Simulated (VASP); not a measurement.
# A VASP study of ZnCu3H6Cl2O6 (Herbertsmithite) (r2SCAN): structure first, properties next, part 7 of 7

Aim: relax ZnCu3H6Cl2O6 (Herbertsmithite) with r2SCAN, compute its properties on that cell and hold them against experiment. The start is a cell from a database of measured crystal structures.

VASP 6.6.1; r2SCAN, no spin polarisation; plane waves and PAW (Zn, Cu, H, Cl, O).

Still holding for the runs below: This run has no spin polarisation, although Cu can carry a moment. Its electron count is odd, so without a moment it is a metal by construction. Oxides and halides of Cu are often magnetic insulators, and a metal at this level, without U or exact exchange, may be an artefact.

So far. Step 9 (Volume scan with r2SCAN (run 3)): The pressure falls from 5.15 to 2.45 GPa. Step 9 (Volume scan with r2SCAN (run 3)): The run ends at a pressure of 2.45 GPa, with forces up to 0.28 eV/Å.

### Step 10. Volume scan with r2SCAN (run 4)

INCAR reads:

```
SYSTEM = ZnCu3H6Cl2O6
PREC = Accurate
ENCUT = 520
EDIFF = 1E-06
NELM = 100
ISMEAR = 0
SIGMA = 0.05
LREAL = .FALSE.
ALGO = Normal
METAGGA = R2SCAN
LASPH = .TRUE.
NBANDS = 68
LORBIT = 11
LWAVE = .FALSE.
LCHARG = .FALSE.
KPAR = 8
ISIF = 2
```

POSCAR reads:

```
ZnCu3H6Cl2O6
1.0
    3.4799448626      2.0091471031      4.5103399292
   -3.4799448626      2.0091471031      4.5103399292
    0.0000000000     -4.0182942063      4.5103399292
Zn Cu H Cl O
1 3 6 2 6
Direct
    0.5000000000      0.5000000000      0.5000000000
    0.5000000000      0.5000000000      0.0000000000
    0.0000000000      0.5000000000      0.5000000000
    0.5000000000      0.0000000000      0.5000000000
    0.2207400231      0.8188594104      0.2207400231
    0.2207400231      0.2207400231      0.8188594104
    0.8188594104      0.2207400231      0.2207400231
    0.7792599769      0.1811405896      0.7792599769
    0.1811405896      0.7792599769      0.7792599769
    0.7792599769      0.7792599769      0.1811405896
    0.1791796702      0.1791796702      0.1791796702
    0.8208203298      0.8208203298      0.8208203298
    0.2654830559      0.6397545405      0.2654830559
    0.2654830559      0.2654830559      0.6397545405
    0.6397545405      0.2654830559      0.2654830559
    0.7345169441      0.3602454595      0.7345169441
    0.3602454595      0.7345169441      0.7345169441
    0.7345169441      0.7345169441      0.3602454595
```

KPOINTS reads:

```
Automatic mesh
0
Gamma
5 5 5
0 0 0
```

PAW data sets: Zn, Cu, H, Cl and O (PBE family, release 64).

Launch:

```
$ mpirun -np 8 vasp_std
```

Log:

```text
[... set-up lines as in an earlier step ...]
 entering main loop
       N       E                     dE             d eps       ncg     rms          rms(c)
[... 15 cycles as in an earlier step ...]
DAV:  16    -0.127742383920E+03    0.18756E-05   -0.14179E-05  3808   0.273E-02    0.365E-03
DAV:  17    -0.127742382854E+03    0.10651E-05   -0.74920E-07  1880   0.105E-02    0.161E-03
DAV:  18    -0.127742381609E+03    0.12457E-05   -0.42927E-07  1520   0.747E-03    0.948E-04
DAV:  19    -0.127742380844E+03    0.76460E-06   -0.18163E-07  1508   0.508E-03
   1 F= -.12774238E+03 E0= -.12773747E+03  d E =-.982835E-02
```

Elapsed: 2.4 min, on 8 MPI ranks of AMD EPYC 9R45, shared host; peak memory 3.9 GiB.

From OUTCAR (step 10):

```text
  Total        0.0265259      0.0265259      0.0279002      0.0000000     -0.0000000      0.0000000
  in kB        0.2246136      0.2246136      0.2362510      0.0000000     -0.0000000      0.0000000
  external PRESSURE =       0.2284927 kB  Pullay stress =       0.0000000 kB

 POSITION                                       TOTAL-FORCE (eV/Angst)
 -----------------------------------------------------------------------------------
      0.00000     -0.00000      6.76551         0.000000      0.000000      0.000000
      0.00000      2.00915      4.51034         0.000000     -0.000000      0.000000
     -1.73997     -1.00457      4.51034         0.000000      0.000000      0.000000
      1.73997     -1.00457      4.51034         0.000000     -0.000000     -0.000000
     -2.08142      1.20171      5.68456        -0.001795      0.001036     -0.001135
      0.00000     -2.40342      5.68456         0.000000     -0.002072     -0.001135
      2.08142      1.20171      5.68456         0.001795      0.001036     -0.001135
      2.08142     -1.20171      7.84646         0.001795     -0.001036      0.001135
     -2.08142     -1.20171      7.84646        -0.001795     -0.001036      0.001135
      0.00000      2.40342      7.84646         0.000000      0.002072      0.001135
      0.00000     -0.00000      2.42448         0.000000     -0.000000      0.001512
      0.00000     -0.00000     11.10654         0.000000      0.000000     -0.001512
     -1.30244      0.75197      5.28035        -0.002696      0.001557     -0.006639
      0.00000     -1.50393      5.28035         0.000000     -0.003114     -0.006639
[...]
-----------------------------------------------------------------------------------
    total drift:                                0.000000     -0.000000      0.000000

  FREE ENERGIE OF THE ION-ELECTRON SYSTEM (eV)
  ---------------------------------------------------
  free  energy   TOTEN  =      -127.7423808441 eV

  energy  without entropy=     -127.7325524978  energy(sigma->0) =     -127.73746667

[... 2 parts as in an earlier step ...]

[... 1 further part left out ...]
[key lines of the parts left out:]
E-fermi :   1.9297
```

The pressure falls from 2.45 to 0.02 GPa.

The run ends at a pressure of 0.02 GPa, with forces up to 0.0073 eV/Å.

### Step 11. Volume scan with r2SCAN (run 5)

INCAR is that of step 10.

Edit POSCAR of step 10 so:

```diff
@@ -2,5 +2,5 @@
 1.0
-    3.4799448626      2.0091471031      4.5103399292
-   -3.4799448626      2.0091471031      4.5103399292
-    0.0000000000     -4.0182942063      4.5103399292
+    3.5029915267      2.0224531008      4.5402106006
+   -3.5029915267      2.0224531008      4.5402106006
+    0.0000000000     -4.0449062018      4.5402106006
 Zn Cu H Cl O
```

KPOINTS is that of step 10.

Launch:

```
$ mpirun -np 8 vasp_std
```

Log:

```text
[... set-up lines as in an earlier step ...]
 entering main loop
       N       E                     dE             d eps       ncg     rms          rms(c)
DAV:   1     0.122395203647E+04    0.12240E+04   -0.44923E+04  2584   0.185E+03
DAV:   2     0.105735138640E+03   -0.11182E+04   -0.10202E+04  2720   0.496E+02
DAV:   3    -0.141994731087E+03   -0.24773E+03   -0.23684E+03  2980   0.239E+02
DAV:   4    -0.165354706040E+03   -0.23360E+02   -0.22997E+02  3872   0.769E+01
[...]
DAV:  15    -0.127722590965E+03    0.38158E-04   -0.78462E-05  4360   0.114E-01    0.698E-03
DAV:  16    -0.127722589172E+03    0.17934E-05   -0.11745E-05  4152   0.332E-02    0.443E-03
DAV:  17    -0.127722588509E+03    0.66327E-06   -0.13648E-06  1952   0.141E-02
   1 F= -.12772259E+03 E0= -.12771763E+03  d E =-.991710E-02
```

Run time: 2.2 min. Hardware: 8 MPI ranks; peak memory 4 GiB; 18 min of CPU time.

Parts of OUTCAR (step 11):

```text
  Total       -2.8807016     -2.8807016     -1.9767297      0.0000000      0.0000000     -0.0000000
  in kB      -23.9146514    -23.9146514    -16.4101696      0.0000000      0.0000000     -0.0000000
  external PRESSURE =     -21.4131575 kB  Pullay stress =       0.0000000 kB

 POSITION                                       TOTAL-FORCE (eV/Angst)
 -----------------------------------------------------------------------------------
      0.00000     -0.00000      6.81032        -0.000000     -0.000000     -0.000000
      0.00000      2.02245      4.54021        -0.000000     -0.000000     -0.000000
     -1.75150     -1.01123      4.54021         0.000000     -0.000000     -0.000000
      1.75150     -1.01123      4.54021         0.000000     -0.000000     -0.000000
     -2.09521      1.20967      5.72221         0.208564     -0.120414     -0.100623
      0.00000     -2.41934      5.72221         0.000000      0.240829     -0.100623
      2.09521      1.20967      5.72221        -0.208564     -0.120414     -0.100623
      2.09521     -1.20967      7.89843        -0.208564      0.120414      0.100623
     -2.09521     -1.20967      7.89843         0.208564      0.120414      0.100623
      0.00000      2.41934      7.89843         0.000000     -0.240829      0.100623
      0.00000     -0.00000      2.44054         0.000000      0.000000     -0.009508
      0.00000     -0.00000     11.18009         0.000000     -0.000000      0.009508
     -1.31107      0.75695      5.31532        -0.100118      0.057803      0.078220
      0.00000     -1.51389      5.31532         0.000000     -0.115606      0.078220
[...]
-----------------------------------------------------------------------------------
    total drift:                                0.000000     -0.000000      0.000000

  FREE ENERGIE OF THE ION-ELECTRON SYSTEM (eV)
  ---------------------------------------------------
  free  energy   TOTEN  =      -127.7225885088 eV

  energy  without entropy=     -127.7126714135  energy(sigma->0) =     -127.71762996

[... 1 part as in an earlier step ...]

[... 2 further parts left out ...]
[key lines of the parts left out:]
E-fermi :   1.7070
```

The pressure falls from 0.02 to -2.14 GPa.

The run ends at a pressure of -2.14 GPa, with forces up to 0.26 eV/Å.

### Step 12. Volume scan with r2SCAN (run 6)

INCAR is that of step 11.

Edit POSCAR of step 11 so:

```diff
@@ -2,5 +2,5 @@
 1.0
-    3.5029915267      2.0224531008      4.5402106006
-   -3.5029915267      2.0224531008      4.5402106006
-    0.0000000000     -4.0449062018      4.5402106006
+    3.5257388623      2.0355862812      4.5696933137
+   -3.5257388623      2.0355862812      4.5696933137
+    0.0000000000     -4.0711725624      4.5696933137
 Zn Cu H Cl O
```

KPOINTS is that of step 11.

Launch:

```
$ mpirun -np 8 vasp_std
```

Log:

```text
[... set-up lines as in an earlier step ...]
 entering main loop
       N       E                     dE             d eps       ncg     rms          rms(c)
DAV:   1     0.121649800885E+04    0.12165E+04   -0.44864E+04  2592   0.184E+03
DAV:   2     0.103290893198E+03   -0.11132E+04   -0.10171E+04  2736   0.491E+02
DAV:   3    -0.142018020361E+03   -0.24531E+03   -0.23430E+03  3024   0.236E+02
DAV:   4    -0.165230536124E+03   -0.23213E+02   -0.22887E+02  3808   0.764E+01
[...]
DAV:  15    -0.127654025773E+03    0.45379E-04   -0.79562E-05  4400   0.125E-01    0.723E-03
DAV:  16    -0.127654023868E+03    0.19059E-05   -0.14153E-05  4208   0.326E-02    0.495E-03
DAV:  17    -0.127654023358E+03    0.50990E-06   -0.21175E-06  2144   0.141E-02
   1 F= -.12765402E+03 E0= -.12764902E+03  d E =-.100057E-01
```

It took 2.2 min on 8 MPI ranks; peak memory 4 GiB.

Parts of OUTCAR (step 12):

```text
  Total       -5.6011223     -5.6011223     -3.8381505      0.0000000     -0.0000000     -0.0000000
  in kB      -45.6044979    -45.6044979    -31.2503305      0.0000000     -0.0000000     -0.0000000
  external PRESSURE =     -40.8197754 kB  Pullay stress =       0.0000000 kB

 POSITION                                       TOTAL-FORCE (eV/Angst)
 -----------------------------------------------------------------------------------
      0.00000      0.00000      6.85454         0.000000     -0.000000     -0.000000
      0.00000      2.03559      4.56969         0.000000     -0.000000     -0.000000
     -1.76287     -1.01779      4.56969         0.000000     -0.000000     -0.000000
      1.76287     -1.01779      4.56969         0.000000     -0.000000     -0.000000
     -2.10881      1.21752      5.75936         0.407052     -0.235012     -0.194656
      0.00000     -2.43505      5.75936         0.000000      0.470023     -0.194656
      2.10881      1.21752      5.75936        -0.407052     -0.235012     -0.194656
      2.10881     -1.21752      7.94972        -0.407052      0.235012      0.194656
     -2.10881     -1.21752      7.94972         0.407052      0.235012      0.194656
      0.00000      2.43505      7.94972         0.000000     -0.470023      0.194656
      0.00000      0.00000      2.45639         0.000000     -0.000000     -0.020858
      0.00000      0.00000     11.25269         0.000000     -0.000000      0.020858
     -1.31958      0.76186      5.34983        -0.194802      0.112469      0.159028
      0.00000     -1.52372      5.34983         0.000000     -0.224938      0.159028
[...]
-----------------------------------------------------------------------------------
    total drift:                                0.000000     -0.000000      0.000000

  FREE ENERGIE OF THE ION-ELECTRON SYSTEM (eV)
  ---------------------------------------------------
  free  energy   TOTEN  =      -127.6540233576 eV

  energy  without entropy=     -127.6440176531  energy(sigma->0) =     -127.64902051

[... 1 part as in an earlier step ...]

[... 2 further parts left out ...]
[key lines of the parts left out:]
E-fermi :   1.4935
```

The pressure falls from -2.14 to -4.08 GPa.

The run ends at a pressure of -4.08 GPa, with forces up to 0.51 eV/Å.

### Step 13. Volume scan with r2SCAN (run 7)

A prediction first. A parabola through the 6 pressures of evenly scaled cells so far, P = 0.02 -115.0 t +266 t² GPa with t = ln(V/V₁) and V₁ the volume at scale 1, gives -5.77 GPa at t = +0.0583.

INCAR is that of step 12.

Edit POSCAR of step 12 so:

```diff
@@ -2,5 +2,5 @@
 1.0
-    3.5257388623      2.0355862812      4.5696933137
-   -3.5257388623      2.0355862812      4.5696933137
-    0.0000000000     -4.0711725624      4.5696933137
+    3.5481964032      2.0485521485      4.5988004253
+   -3.5481964032      2.0485521485      4.5988004253
+    0.0000000000     -4.0971042970      4.5988004253
 Zn Cu H Cl O
```

KPOINTS is that of step 12.

Launch:

```
$ mpirun -np 8 vasp_std
```

Log:

```text
[... set-up lines as in an earlier step ...]
 entering main loop
       N       E                     dE             d eps       ncg     rms          rms(c)
DAV:   1     0.121432137315E+04    0.12143E+04   -0.44588E+04  2584   0.183E+03
DAV:   2     0.104455768943E+03   -0.11099E+04   -0.10140E+04  2752   0.489E+02
DAV:   3    -0.141958197806E+03   -0.24641E+03   -0.23545E+03  3040   0.236E+02
DAV:   4    -0.165154773573E+03   -0.23197E+02   -0.22869E+02  3784   0.765E+01
[...]
DAV:  15    -0.127541686658E+03    0.44183E-04   -0.88748E-05  4368   0.109E-01    0.865E-03
DAV:  16    -0.127541684335E+03    0.23237E-05   -0.13403E-05  4488   0.379E-02    0.529E-03
DAV:  17    -0.127541684216E+03    0.11802E-06   -0.26437E-06  2208   0.137E-02
   1 F= -.12754168E+03 E0= -.12753664E+03  d E =-.100946E-01
```

Run time: 2.2 min. Hardware: 8 MPI ranks; peak memory 4 GiB; 18 min of CPU time.

Parts of OUTCAR (step 13):

```text
  Total       -8.1864863     -8.1864863     -5.5928685      0.0000000      0.0000000      0.0000000
  in kB      -65.3969712    -65.3969711    -44.6781009      0.0000000      0.0000000      0.0000000
  external PRESSURE =     -58.4906811 kB  Pullay stress =       0.0000000 kB

 POSITION                                       TOTAL-FORCE (eV/Angst)
 -----------------------------------------------------------------------------------
      0.00000      0.00000      6.89820        -0.000000      0.000000     -0.000000
      0.00000      2.04855      4.59880        -0.000000     -0.000000     -0.000000
     -1.77410     -1.02428      4.59880        -0.000000      0.000000     -0.000000
      1.77410     -1.02428      4.59880        -0.000000     -0.000000     -0.000000
     -2.12225      1.22528      5.79605         0.594597     -0.343291     -0.283521
      0.00000     -2.45056      5.79605        -0.000000      0.686582     -0.283521
      2.12225      1.22528      5.79605        -0.594597     -0.343291     -0.283521
      2.12225     -1.22528      8.00035        -0.594597      0.343291      0.283521
     -2.12225     -1.22528      8.00035         0.594597      0.343291      0.283521
      0.00000      2.45056      8.00035        -0.000000     -0.686582      0.283521
      0.00000      0.00000      2.47203        -0.000000      0.000000     -0.031858
      0.00000      0.00000     11.32437        -0.000000     -0.000000      0.031858
     -1.32799      0.76671      5.38391        -0.286991      0.165694      0.235863
      0.00000     -1.53343      5.38391        -0.000000     -0.331389      0.235863
[...]
-----------------------------------------------------------------------------------
    total drift:                                0.000000     -0.000000      0.000000

  FREE ENERGIE OF THE ION-ELECTRON SYSTEM (eV)
  ---------------------------------------------------
  free  energy   TOTEN  =      -127.5416842165 eV

  energy  without entropy=     -127.5315895722  energy(sigma->0) =     -127.53663689

[... 1 part as in an earlier step ...]

[... 2 further parts left out ...]
[key lines of the parts left out:]
E-fermi :   1.2885
```

The pressure falls from -4.08 to -5.85 GPa. The parabola predicted -5.77 GPa, +0.08 GPa off.

### Step 14. The series together

Times are for 8 MPI ranks of AMD EPYC 9R45, shared host. The series side by side:

| no. | volume scale | energy above the lowest point (meV/atom) | pressure (GPa) | time | memory (GiB) |
| --- | --- | --- | --- | --- | --- |
| 1 | 0.94 | 16.18 | 8.157 | 2.2 min | 3.9 |
| 2 | 0.96 | 7.16 | 5.152 | 2.2 min | 3.9 |
| 3 | 0.98 | 1.9 | 2.453 | 2.2 min | 3.9 |
| 4 | 1 | 0 | 0.02285 | 2.4 min | 3.9 |
| 5 | 1.02 | 1.1 | -2.141 | 2.2 min | 4 |
| 6 | 1.04 | 4.91 | -4.082 | 2.2 min | 4 |
| 7 | 1.06 | 11.16 | -5.849 | 2.2 min | 4.0 |

### Step 15. Fit for r2SCAN

This step: Birch-Murnaghan fit, r2SCAN; plane waves and PAW (VASP 6.6.1).

This step runs nothing: it gathers the runs above.

Numbers from this step:

* pressure derivative of the bulk modulus: 4.462
* r.m.s. error of the fit: 3.60e-6 eV/atom
* minimum inside the sampled range: yes
* bulk modulus: 113.6 GPa
* equilibrium volume of the fit: 10.54 Å³/atom

The energy above the fitted minimum by volume:

| volume (Å³/atom) | energy above the fitted minimum (eV/atom) |
| --- | --- |
| 9.881 | 0.0162 |
| 10.091 | 0.00718 |
| 10.301 | 0.00192 |
| 10.512 | 2.6e-5 |
| 10.722 | 0.00113 |
| 10.932 | 0.00494 |
| 11.142 | 0.0112 |

The fitted volume lies +0.23 % from the relaxed one. At a finite cutoff and mesh the minimum of the energy and the zero of the stress don't quite coincide, and the relaxation stops at a threshold. The atoms bear forces along the scan, since they were held; freeing them would lower the modulus.

### Step 16. Results

```json
{"relaxed volume": "10.51 Å³/atom", "relaxed conventional cell a, b, c": "6.960, 6.960, 13.531 Å; angles 90.0, 90.0, 120.0°", "space group after relaxing, within 0.02 Å": "R-3m (No. 166)", "band gap": "none, a metal", "DOS at the Fermi level": "6.66 states/eV/cell", "largest field gradient Vzz": "-107.37 V/Å² on Cu2", "bulk modulus from the fit": "114 GPa", "volume from the fit": "10.5 Å³/atom"}
```

With r2SCAN, ZnCu3H6Cl2O6 (Herbertsmithite) relaxes to 10.51 Å³/atom in space group R-3m (held by the symmetry of the run), comes out as a metal and has a bulk modulus of 114 GPa at fixed shape and positions, an upper bound. Against the listed cell the volume lies -0.3 % (a +1.8 %, c -3.9 %). Bands along the symmetry lines (r2SCAN): Of the bands kept, 1 crosses the Fermi level on this path. A metal found without U or exact exchange in such a compound may be an artefact of the functional and of the small cell. Magnetism was not tested. With an odd electron count and no spin the cell is a metal by construction. No search among competing phases was made, and a listed structure need not be the one stable at ambient conditions. All values are for a static lattice at zero temperature.

Calculation against experiment:

| quantity | measured | r2SCAN |
| --- | --- | --- |
| lattice constant a (Å) | 6.8446 | 6.960 (+1.7 %) |
| lattice constant c (Å) | 14.0935 | 13.531 (-4.0 %) |

Measured values from arxiv:2411.18331 (2024).

How well it matches: The lattice constant a is off by +1.7 %. The lattice constant c is off by -4.0 %. The magnetic state of these runs (no moments) need not be that of the sample, so the match is not graded. For lattice constants the calculation has a static lattice, without zero-point motion or thermal expansion (measured at up to 300 K).

[Lines on the potential files, build, host, timing and source positions are cut from VASP's logs without a mark.]

[Logs are printed without paths, hosts, clocks, repeated set-up lines and the standing remarks that a program may print on its own settings, such as how far it seeks lower states.]

[Hosts, paths, dates, database ids (printed as entryN), source tags and the programs' standing remarks are cut or masked in the printed files.]

[A measured line is paired with the nearest computed mode of its activity, which favours agreement.]

[In band tables of VASP the shares of atoms and orbitals are scaled to a sum of 1 inside the atoms' spheres.]
